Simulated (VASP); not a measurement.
# SrTl (P4/mmm) in VASP: a series of runs, part 2 of 2

VASP 6.6.1. Earlier steps stand in the parts before.

### 3 Single point, PBEsol (strain +0.015 along x and y, -0.030 along z)

The input, INCAR:

```
PREC     = Accurate       # precision mode
ENCUT    = 520            # plane-wave cutoff, eV
EDIFF    = 1E-7           # SCF threshold, eV
ISMEAR   = 0              # smearing method
SIGMA    = 0.15           # smearing width, eV
LREAL    = False          # projectors in reciprocal space
LASPH    = True           # aspherical terms in the spheres
NELM     = 80             # most SCF steps
ALGO     = Fast           # electronic algorithm
ISIF     = 2              # what is computed and relaxed
LWAVE    = False          # write WAVECAR
LCHARG   = False          # write CHGCAR
GGA      = PS             # functional
NBANDS   = 18             # bands
```

The input, KPOINTS:

```
regular mesh
0
Gamma
  12 12 12
```

The input, POSCAR:

```
SrTl
1.0
    4.0924800000      0.0000000000      0.0000000000
    0.0000000000      4.0924800000      0.0000000000
    0.0000000000      0.0000000000      3.9110400000
Sr Tl
1 1
Direct
    0.0000000000      0.0000000000      0.0000000000
    0.5000000000      0.5000000000      0.5000000000
```

Potentials or basis: VASP PAW PBE potentials, release 64 (Sr_sv, Tl_d).

Run with:

```
> cat potpaw_PBE.64/Sr_sv/POTCAR potpaw_PBE.64/Tl_d/POTCAR > POTCAR
> mpirun -np 1 vasp_std > vasp.out
```

OUTCAR:

```text
PREC = Accurate
   ENCUT = 520
   EDIFF = 1E-7
   ISMEAR = 0
   LREAL = False
   LASPH = True
   NELM = 80
   ISIF = 2
   GGA = PS

 ion  position               nearest neighbor table
   1  0.000  0.000  0.000-   2 3.49   2 3.49   2 3.49   2 3.49   2 3.49   2 3.49   2 3.49   2 3.49

   2  0.500  0.500  0.500-   1 3.49   1 3.49   1 3.49   1 3.49   1 3.49   1 3.49   1 3.49   1 3.49

  LATTYP: Found a simple tetragonal cell.
 ALAT       =     4.0924800000
 C/A-ratio  =     0.9556650246

  Lattice vectors:

 A1 = (   4.0924800000,   0.0000000000,   0.0000000000)
 A2 = (   0.0000000000,   4.0924800000,   0.0000000000)
 A3 = (   0.0000000000,   0.0000000000,   3.9110400000)

Analysis of symmetry for initial positions (statically):
=====================================================================
 Subroutine PRICEL returns:
 Original cell was already a primitive cell.

 Routine SETGRP: Setting up the symmetry group for a
 simple tetragonal supercell.

 Subroutine GETGRP returns: Found 16 space group operations
 (whereof 16 operations were pure point group operations)
 out of a pool of 16 trial point group operations.

The static configuration has the point symmetry D_4h.

Analysis of symmetry for dynamics (positions and initial velocities):
=====================================================================
 Subroutine PRICEL returns:
 Original cell was already a primitive cell.

 Routine SETGRP: Setting up the symmetry group for a
 simple tetragonal supercell.

 Subroutine GETGRP returns: Found 16 space group operations
 (whereof 16 operations were pure point group operations)
 out of a pool of 16 trial point group operations.

The dynamic configuration has the point symmetry D_4h.

 Subroutine INISYM returns: Found 16 space group operations
 (whereof 16 operations are pure point group operations),
 and found     1 'primitive' translations
[... 104 lines left out ...]
   TEBEG  =    0.0;   TEEND  =   0.0 temperature during run
   PSTRESS=    0.0 pullay stress
   NELECT =      23.0000    total number of electrons
   NUPDOWN=      -1.0000    fix difference up-down
   EMIN   =  10.00;   EMAX   =-10.00  energy-range for DOS
   EFERMI =   0.00;   METHOD = LEGACY
   ISMEAR =     0;   SIGMA  =   0.15  broadening in eV -4-tet -1-fermi 0-gaus
   EFERMI_NEDOS =   21; number of points for ismear=-14 and -15
   IALGO  =     68    algorithm
   IMIX   =      4    mixing-type and parameters
     AMIX     =   0.40;   BMIX     =  1.00
     AMIX_MAG =   1.60;   BMIX_MAG =  1.00
  volume/ion in A,a.u.               =      32.75       221.02
  Fermi-wavevector in a.u.,A,eV,Ry     =   1.154948  2.182535 18.148868  1.333904
  Thomas-Fermi vector in A             =   2.291580
   LORBIT       =      0    0 simple, 1 ext, 2 COOP (PROOUT), +10 PAW based schemes
   GGA     = PS    functional components
   LHFCALC =     F    Hartree Fock is set to
   AEXX    =    0.0000 exact exchange contribution
   IVDW    =     0    specifies the selected vdW correction
   LEPSILON=     F    determine dielectric tensor
   LRPA    =     F    only Hartree local field effects (RPA)
 non-spin polarized calculation
 RMM-DIIS sequential band-by-band and
 Gauss-broadening in eV      SIGMA  =   0.15
  energy-cutoff  :      520.00
  volume of cell :       65.50
 maximum number of plane-waves:      1784
   NGX = 15   NGY = 15   NGZ = 15

 number of electron      22.9999993 magnetization

 Free energy of the ion-electron system (eV)
  ---------------------------------------------------
  ext. energy  EPLUGINS =         0.00000000
  ---------------------------------------------------
  free energy    TOTEN  =        -5.41099473 eV

  energy without entropy =       -5.39516566  energy(sigma->0) =       -5.40308020

 E-fermi :   4.3175     XC(G=0):  -9.4545

 val. band max:        4.3104875353   @ k =   0.2500   0.0000   0.2500
 cond. band min:       4.3181049676   @ k =   0.2500   0.1667   0.4167
 fundamental gap:      0.0076174322
 Fermi energy:         4.3175438896

 k-point     1 :       0.0000    0.0000    0.0000
  band No.  band energies     occupation
      1     -31.3960      2.00000
      2     -13.3749      2.00000
      3     -13.3749      2.00000
      4     -13.3447      2.00000
      5      -7.1173      2.00000
      6      -7.0891      2.00000
[... 481 lines left out ...]
      5      -7.0724      2.00000
      6      -7.0578      2.00000
[... 10 lines left out ...]
     17       9.8874      0.00000
     18      10.5676      0.00000

 [... further k-points ...]
[... 5 lines left out ...]
  --------------------------------------------------------------------------------------
  -------------------------------------------------------------------------------------
  Total       -0.2173830     -0.2173830      0.1211860      0.0000000      0.0000000      0.0000000
  in kB       -5.3170509     -5.3170509      2.9641337      0.0000000      0.0000000      0.0000000
  external PRESSURE =      -2.5566560 kB  Pullay stress =       0.0000000 kB

 VOLUME and BASIS-vectors are now :
 -----------------------------------------------------------------------------
  energy-cutoff  :      520.00
  volume of cell :       65.50
      direct lattice vectors                 reciprocal lattice vectors
     4.092480000  0.000000000  0.000000000     0.244350614  0.000000000  0.000000000
     0.000000000  4.092480000  0.000000000     0.000000000  0.244350614  0.000000000
     0.000000000  0.000000000  3.911040000     0.000000000  0.000000000  0.255686467

 POSITION                                       TOTAL-FORCE (eV/Angst)
 -----------------------------------------------------------------------------------
      0.00000      0.00000      0.00000         0.000000      0.000000      0.000000
      2.04624      2.04624      1.95552         0.000000      0.000000      0.000000
 -----------------------------------------------------------------------------------
    total drift:                                0.000000      0.000000      0.000000

  FREE ENERGIE OF THE ION-ELECTRON SYSTEM (eV)
  ---------------------------------------------------
  free  energy   TOTEN  =        -5.4109947342 eV

  energy  without entropy=       -5.3951656603  energy(sigma->0) =       -5.40308020
```

Run time: 2.5 min. Hardware: 1 thread of Intel Xeon 6975P-C (Granite Rapids), shared host; peak memory 0.35 GiB.

Results:

- Free energy: -5.4110 eV
- Pressure: -0.3 GPa
- Band gap on the k mesh: zero (an odd number of electrons rules out a gap without spin polarisation)

Caveat: the cell differs from its parent crystal (strain +0.015 along x and y, -0.030 along z); the PAW data sets were made with another functional, which shifts forces and pressure a little; spin-orbit coupling is left out, which moves the levels of the heavy elements.

### 4 Single point, PBEsol (strain +0.000 along x and y, +0.015 along z)

The input, INCAR:

```
SYSTEM = SrTl
ALGO = Fast
EDIFF = 1E-6
ENCUT = 520
GGA = PS
ISIF = 2
ISMEAR = 0
LASPH = .TRUE.
LCHARG = .FALSE.
LREAL = .FALSE.
LWAVE = .FALSE.
NBANDS = 18
NELM = 60
PREC = Accurate
SIGMA = 0.15
```

The input, KPOINTS:

```
k-points
0
G
  12 12 12
  0 0 0
```

The input, POSCAR:

```
SrTl
1.0
    4.0320000000      0.0000000000      0.0000000000
    0.0000000000      4.0320000000      0.0000000000
    0.0000000000      0.0000000000      4.0924800000
Sr Tl
1 1
Direct
    0.0000000000      0.0000000000      0.0000000000
    0.5000000000      0.5000000000      0.5000000000
```

Run with:

```
> cat potpaw_PBE.64/Sr_sv/POTCAR potpaw_PBE.64/Tl_d/POTCAR > POTCAR
> mpirun -np 1 vasp_std > vasp.out
```

Run time: 2 min. Hardware: 1 thread of Intel Xeon 6975P-C (Granite Rapids), shared host; peak memory 0.35 GiB.

Results (log left out):

```
Free energy            : -5.4126 eV
Pressure               : -0.7 GPa
Band gap on the k mesh : zero (an odd number of electrons rules out a gap without spin polarisation)
```

Stress tensor (GPa, compression positive):
```
-0.64  0.00  0.00
 0.00 -0.64  0.00
 0.00  0.00 -0.82
```

Levels at points of the mesh, in eV from the Fermi level:
| k point | band 10 | band 11 | band 12 | band 13 | band 14 | band 15 |
| --- | --- | --- | --- | --- | --- | --- |
| (0.00, 0.00, 0.00) | -7.86 | 1.22 | 1.24 | 2.69 | 2.92 | 2.92 |
| (0.50, 0.00, 0.00) | -6.35 | -2.96 | 1.48 | 1.61 | 1.68 | 5.01 |
| (0.50, 0.50, 0.00) | -5.91 | -0.81 | -0.81 | 0.97 | 3.62 | 3.62 |
| (0.00, 0.00, 0.50) | -6.42 | -2.99 | 1.58 | 1.66 | 1.66 | 5.07 |
| (0.50, 0.00, 0.50) | -5.98 | -0.87 | -0.81 | 0.90 | 3.70 | 3.76 |
| (0.50, 0.50, 0.50) | -4.72 | -1.42 | -1.42 | -1.42 | 4.27 | 4.29 |

Caveat: the cell differs from its parent crystal (strain +0.000 along x and y, +0.015 along z); the PAW data sets were made with another functional, which shifts forces and pressure a little; spin-orbit coupling is left out, which moves the levels of the heavy elements.

### 5 Overview

| cell | further INCAR settings | gap on the mesh (eV) | pressure (GPa) |
| --- | --- | --- | --- |
| a = 3.972, b = 3.972, c = 4.153 Å, 2 atoms | ALGO = Fast; EDIFF = 1e-06; NBANDS = 18 | none | -0.3 |
| a = 4.092, b = 4.092, c = 3.911 Å, 2 atoms | ALGO = Fast; EDIFF = 1e-07; NBANDS = 18 | none | -0.3 |
| a = 4.032, b = 4.032, c = 4.092 Å, 2 atoms | ALGO = Fast; EDIFF = 1e-06; NBANDS = 18 | none | -0.7 |

Alike in all rows: task single point; level PBEsol; potentials or basis VASP PAW PBE potentials, release 64 (Sr_sv, Tl_d); no spin polarisation; k mesh 12 × 12 × 12; cutoff (eV) 520; smearing gaussian 0.15 eV.

Caveats: the PAW data sets were made with another functional, which shifts forces and pressure a little; spin-orbit coupling is left out, which moves the levels of the heavy elements.

Total energies depend on the potentials used, so only differences within one code and one set of settings carry meaning.
